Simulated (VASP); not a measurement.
**Band-edge properties of Rb2O (R-3m)**

Aim: the gap of Rb2O, the masses at its band edges and their response to strain. The start is a computed cell from the Materials Project.

Calculated with VASP 6.6.1; LDA; plane waves and PAW (Rb_sv, O), in the first sound run; inputs show where later runs differ.

## (1) The structure

Symmetry: R-3m, No. 166, trigonal system. The conventional cell has a = 4.325 Å, b = 4.325 Å, c = 17.817 Å, α = 90.00°, β = 90.00°, γ = 120.00°. Nearest to Rb lie 3 O at 2.80 Å. O has 6 Rb at 2.80 Å nearest. Farther neighbours and most contacts between anions are not listed.

As a file:

```
Rb O
1.0
     2.16249    1.24851    5.93899
    -2.16249    1.24851    5.93899
     0.00000   -2.49703    5.93899
Rb O
2 1
Direct
  0.26180 0.26180 0.26180
  0.73820 0.73820 0.73820
  0.00000 0.00000 0.00000
```

## (2) Relaxation of the atoms

The cell is kept as given; the atoms are relaxed first, so that no residual force shifts the band edges.

The input, INCAR:

```
SYSTEM = Rb2O
PREC = Accurate
ENCUT = 520
EDIFF = 1E-06
NELM = 100
ISMEAR = 0
SIGMA = 0.02
LREAL = .FALSE.
ALGO = Normal
GGA = CA
NBANDS = 18
LORBIT = 11
LWAVE = .FALSE.
LCHARG = .FALSE.
KPAR = 4
IBRION = 2
NSW = 40
ISIF = 2
EDIFFG = -0.005
```

The input, POSCAR:

```
Rb2O
1.0
    2.1624879810      1.2485130180      5.9389880000
   -2.1624879810      1.2485130180      5.9389880000
    0.0000000000     -2.4970260360      5.9389880000
Rb O
2 1
Direct
    0.2618010000      0.2618010000      0.2618010000
    0.7381990000      0.7381990000      0.7381990000
    0.0000000000      0.0000000000      0.0000000000
```

The input, KPOINTS:

```
Automatic mesh
0
Gamma
8 8 8
0 0 0
```

The projector-augmented-wave data sets are Rb_sv and O (LDA family, release 64).

The run is started by

```
$ mpirun -np 4 vasp_std
```

The program printed:

```text
[banner, memory and clock lines left out]
running    4 mpi-ranks, on    1 nodes
 distrk:  each k-point on    1 cores,    4 groups
 distr:  one band on    1 cores,    1 groups

 POSCAR found type information on POSCAR RbO
 POSCAR found :  2 types and       3 ions
 LDA part: xc-table for (Slater(with rela. corr.)+CA(PZ))
 , standard interpolation
 POSCAR, INCAR and KPOINTS ok, starting setup
 FFT: planning ... GRIDC
 FFT: planning ... GRID_SOFT
 FFT: planning ... GRID
 WAVECAR not read
 entering main loop
       N       E                     dE             d eps       ncg     rms          rms(c)
DAV:   1     0.132318512548E+03    0.13232E+03   -0.10784E+04  2340   0.115E+03
DAV:   2    -0.728924017272E+01   -0.13961E+03   -0.13560E+03  3270   0.232E+02
DAV:   3    -0.162541816399E+02   -0.89649E+01   -0.89474E+01  3260   0.583E+01
DAV:   4    -0.164007188256E+02   -0.14654E+00   -0.14646E+00  3358   0.644E+00
DAV:   5    -0.164029599969E+02   -0.22412E-02   -0.22411E-02  3080   0.730E-01    0.110E+01
DAV:   6    -0.115314882615E+02    0.48715E+01   -0.35250E+01  2456   0.256E+01    0.844E+00
DAV:   7    -0.110843148877E+02    0.44717E+00   -0.34033E+00  2580   0.889E+00    0.317E+00
DAV:   8    -0.108230418902E+02    0.26127E+00   -0.14155E+00  2962   0.503E+00    0.140E+00
DAV:   9    -0.108022846228E+02    0.20757E-01   -0.48457E-01  2536   0.218E+00    0.565E-01
DAV:  10    -0.108055680265E+02   -0.32834E-02   -0.19241E-01  2620   0.135E+00    0.497E-01
DAV:  11    -0.108022210990E+02    0.33469E-02   -0.15054E-01  2510   0.106E+00    0.343E-01
DAV:  12    -0.107990239495E+02    0.31971E-02   -0.14123E-02  2540   0.429E-01    0.119E-01
DAV:  13    -0.107988354523E+02    0.18850E-03   -0.57181E-03  2556   0.238E-01    0.562E-02
DAV:  14    -0.107988004169E+02    0.35035E-04   -0.14390E-03  2548   0.130E-01    0.289E-02
DAV:  15    -0.107987805884E+02    0.19828E-04   -0.95205E-05  2632   0.342E-02    0.766E-03
DAV:  16    -0.107987794265E+02    0.11619E-05   -0.13239E-05  2612   0.128E-02    0.304E-03
DAV:  17    -0.107987794601E+02   -0.33564E-07   -0.51488E-07  1516   0.442E-03
   1 F= -.10798779E+02 E0= -.10798779E+02  d E =-.107988E+02
 curvature:   0.00 expect dE= 0.000E+00 dE for cont linesearch  0.000E+00
 trial: gam= 0.00000 g(F)=  0.887E-02 g(S)=  0.000E+00 ort = 0.000E+00 (trialstep = 0.100E+01)
 search vector abs. value=  0.887E-02
 bond charge predicted
       N       E                     dE             d eps       ncg     rms          rms(c)
DAV:   1    -0.108052957305E+02   -0.65163E-02   -0.71563E-01  2340   0.480E+00    0.153E-01
DAV:   2    -0.108069772843E+02   -0.16816E-02   -0.21167E-02  2664   0.917E-01    0.106E-01
DAV:   3    -0.108069742694E+02    0.30149E-05   -0.12442E-03  3578   0.176E-01    0.531E-02
DAV:   4    -0.108069559818E+02    0.18288E-04   -0.94445E-05  2828   0.557E-02    0.364E-02
DAV:   5    -0.108069501341E+02    0.58477E-05   -0.42834E-05  2550   0.410E-02    0.924E-03
DAV:   6    -0.108069505377E+02   -0.40354E-06   -0.43043E-06  2746   0.121E-02
   2 F= -.10806951E+02 E0= -.10806951E+02  d E =-.817108E-02
[...]
3 F= -.10823251E+02 E0= -.10823251E+02  d E =-.244719E-01
[...]
4 F= -.10819195E+02 E0= -.10819195E+02  d E =-.204153E-01
 curvature:   3.20 expect dE= 0.800E-02 dE for cont linesearch  0.800E-02
 ZBRENT: bracketing found
 ZBRENT: interpolating
 opt :   6.5102  next Energy=   -10.827499 (dE=-0.287E-01)
 bond charge predicted
       N       E                     dE             d eps       ncg     rms          rms(c)
DAV:   1    -0.108073830209E+02    0.11811E-01   -0.86966E+00  2340   0.168E+01    0.541E-01
DAV:   2    -0.108278435747E+02   -0.20461E-01   -0.26130E-01  2650   0.323E+00    0.407E-01
DAV:   3    -0.108277228676E+02    0.12071E-03   -0.14035E-02  3616   0.606E-01    0.212E-01
DAV:   4    -0.108275217311E+02    0.20114E-03   -0.12768E-03  2728   0.210E-01    0.137E-01
DAV:   5    -0.108274689042E+02    0.52827E-04   -0.53068E-04  2592   0.140E-01    0.313E-02
DAV:   6    -0.108274721895E+02   -0.32854E-05   -0.48011E-05  3566   0.397E-02    0.970E-03
DAV:   7    -0.108274702397E+02    0.19498E-05   -0.85395E-06  2544   0.213E-02    0.192E-03
DAV:   8    -0.108274703170E+02   -0.77276E-07   -0.11537E-06  1410   0.689E-03
   5 F= -.10827470E+02 E0= -.10827470E+02  d E =-.286909E-01
 curvature:  -1.70 expect dE=-0.129E-06 dE for cont linesearch -0.129E-06
 trial: gam= 0.00000 g(F)=  0.759E-07 g(S)=  0.000E+00 ort =-0.259E-04 (trialstep = 0.210E+01)
 search vector abs. value=  0.760E-07
 reached required accuracy - stopping structural energy minimisation
```

The job ended after 73 s (4 MPI ranks of Intel Xeon 6975P-C (Granite Rapids), shared host; peak memory 1.3 GiB).

Lines that name or quote the potential files are left out of all logs, and their timing lines are given in words.

OUTCAR, selected parts (step 2):

```text
ion  position               nearest neighbor table
   1  0.262  0.262  0.262-   3 2.80   3 2.80   3 2.80   2 3.57   2 3.57   2 3.57   2 4.21   2 4.21
                             2 4.21   2 5.61   2 5.61   2 5.61
   2  0.738  0.738  0.738-   3 2.80   3 2.80   3 2.80   1 3.57   1 3.57   1 3.57   1 4.21   1 4.21
                             1 4.21   1 5.61   1 5.61   1 5.61
   3  0.000  0.000  0.000-   2 2.80   2 2.80   1 2.80   1 2.80   2 2.80   1 2.80

  LATTYP: Found a trigonal (rhomboedric) cell.
 ALAT       =     6.4425707205
 COS(alpha) =     0.7746700028

 Subroutine GETGRP returns: Found 12 space group operations
 (whereof 12 operations were pure point group operations)

The static configuration has the point symmetry D_3d.

 Found     65 irreducible k-points:

   k-points           NKPTS =     65   k-points in BZ     NKDIM =     65   number of bands    NBANDS=     18

   dimension x,y,z NGX =    48 NGY =   48 NGZ =   48
   dimension x,y,z NGXF=    96 NGYF=   96 NGZF=   96

   ENCUT  =  520.0 eV  38.22 Ry    6.18 a.u.  11.98 11.98 11.98*2*pi/ulx,y,z

   NELECT =      24.0000    total number of electrons

 k-points in reciprocal lattice and weights: Automatic mesh
   0.00000000  0.00000000  0.00000000       0.002
   0.12500000 -0.00000000  0.00000000       0.012
   0.25000000 -0.00000000  0.00000000       0.012
   0.37500000 -0.00000000  0.00000000       0.012
   0.50000000 -0.00000000  0.00000000       0.006
   0.12500000  0.12500000  0.00000000       0.012
   0.25000000  0.12500000  0.00000000       0.023
   0.37500000  0.12500000  0.00000000       0.023
   0.50000000  0.12500000  0.00000000       0.023
[...]
-0.37500000  0.50000000  0.37500000       0.012
   0.50000000  0.50000000  0.50000000       0.002

 average (electrostatic) potential at core
       1 -37.3992       2 -37.3992       3 -73.2054

 E-fermi :   0.1036

 k-point     1 :       0.0000    0.0000    0.0000
  band No.  band energies     occupation
    ...
      8     -10.0538      2.00000
      9     -10.0538      2.00000
     10      -0.8101      2.00000
     11      -0.4619      2.00000
     12      -0.4619      2.00000
     13       0.3796      0.00000
     14       4.5579      0.00000
     15       5.5953      0.00000
     16       5.5953      0.00000
     17       6.8211      0.00000
    ...

 k-point     2 :       0.1250   -0.0000    0.0000
  band No.  band energies     occupation
    ...
      8     -10.0498      2.00000
      9     -10.0333      2.00000
     10      -0.7185      2.00000
     11      -0.5907      2.00000
     12      -0.4083      2.00000
     13       0.8002      0.00000
     14       4.4914      0.00000
     15       5.4265      0.00000
     16       5.6640      0.00000
     17       6.6242      0.00000
    ...

 k-point     3 :       0.2500   -0.0000    0.0000
  band No.  band energies     occupation
    ...
      8     -10.0472      2.00000
      9     -10.0450      2.00000
     10      -0.6588      2.00000
     11      -0.4256      2.00000
     12      -0.2818      2.00000
     13       1.5014      0.00000
     14       4.4438      0.00000
     15       4.8497      0.00000
     16       5.8988      0.00000
     17       6.0858      0.00000
    ...

  Total       -1.1884923     -1.1884923     -0.4582184      0.0000000     -0.0000000      0.0000000
  in kB      -19.7923090    -19.7923090     -7.6308445      0.0000000     -0.0000000      0.0000000
  external PRESSURE =     -15.7384875 kB  Pullay stress =       0.0000000 kB

  energy-cutoff  :      520.00
  volume of cell :       96.21
      direct lattice vectors                 reciprocal lattice vectors
     2.162487981  1.248513018  5.938988000     0.231215158  0.133492134  0.056126285
    -2.162487981  1.248513018  5.938988000    -0.231215158  0.133492134  0.056126285
     0.000000000 -2.497026036  5.938988000     0.000000000 -0.266984267  0.056126285

 POSITION                                       TOTAL-FORCE (eV/Angst)
 -----------------------------------------------------------------------------------
      0.00000      0.00000      4.75971        -0.000000      0.000000     -0.000887
      0.00000      0.00000     13.05726        -0.000000     -0.000000      0.000887
      0.00000     -0.00000      0.00000         0.000000     -0.000000      0.000000
 -----------------------------------------------------------------------------------
    total drift:                                0.000000     -0.000000     -0.000000

  FREE ENERGIE OF THE ION-ELECTRON SYSTEM (eV)
  ---------------------------------------------------
  free  energy   TOTEN  =       -10.8274703170 eV

  energy  without entropy=      -10.8274703170  energy(sigma->0) =      -10.82747032

 reached required accuracy - stopping structural energy minimisation

 total charge
# of ion       s       p       d       tot
------------------------------------------
    1        1.954   5.308   0.060   7.322
    2        1.954   5.308   0.060   7.322
    3        1.548   3.305   0.000   4.853
--------------------------------------------------
tot          5.457  13.921   0.119  19.497

[... 3 further parts left out ...]
```

The gap is read on the k-mesh alone, so it is an upper bound where the band edges lie off the mesh. The run keeps the 12 symmetry operations of its start, so it cannot find a distortion of lower symmetry.

Relaxation path:

| step | energy less that of the first step (eV) | largest force (eV/Å) |
| --- | --- | --- |
| 1 | 0.0000 | 0.3031 |
| 2 | -0.0082 | 0.2550 |
| 3 | -0.0245 | 0.1157 |
| 4 | -0.0204 | 0.1609 |
| 5 | -0.0287 | 0.0009 |

The atoms that moved most (Å):

| atom | dx | dy | dz | length |
| --- | --- | --- | --- | --- |
| Rb2 | 0.000 | 0.000 | -0.095 | 0.095 |
| Rb1 | 0.000 | 0.000 | 0.095 | 0.095 |

Final coordinates:

```xyz
3
Lattice="2.1625 1.2485 5.9390 -2.1625 1.2485 5.9390 0.0000 -2.4970 5.9390" Properties=species:S:1:pos:R:3 pbc="T T T"
Rb    0.0000    0.0000    4.7597
Rb    0.0000    0.0000   13.0573
O     0.0000    0.0000    0.0000
```

Numbers from this step:

| Item | Value |
| --- | --- |
| SCF cycles | 47 |
| electrons | 24 |
| bands | 18 |
| irreducible k-points | 65 |
| symmetry operations | 12 |
| free energy (TOTEN) | -10.83 eV |
| Fermi energy | 0.1036 eV |
| pressure | -1.574 GPa |
| metallic | no |
| valence top at k | 0.5, 0.5, 0 |
| conduction bottom at k | 0, 0, 0 |
| least direct gap at k | 0, 0, 0 |
| gap on the k-mesh | 0.3566 eV |
| least direct gap on the k-mesh | 0.8415 eV |

The relaxation ends 9.6 meV an atom lower, with a largest force of 8.9e-4 eV/Å.

[end of part 1 of 10]

[Lines on the potential files, build, host, timing and source positions are cut from VASP's logs without a mark.]

[Logs are printed without paths, hosts, clocks, repeated set-up lines and the standing remarks that a program may print on its own settings, such as how far it seeks lower states.]

[Hosts, paths, dates, database ids (printed as entryN), source tags and the programs' standing remarks are cut or masked in the printed files.]

[In band tables of VASP the shares of atoms and orbitals are scaled to a sum of 1 inside the atoms' spheres.]

[Gaps and slopes under strain along one axis are those of the sampled path and mesh points; where strain splits equal valleys, another of them can be the edge.]
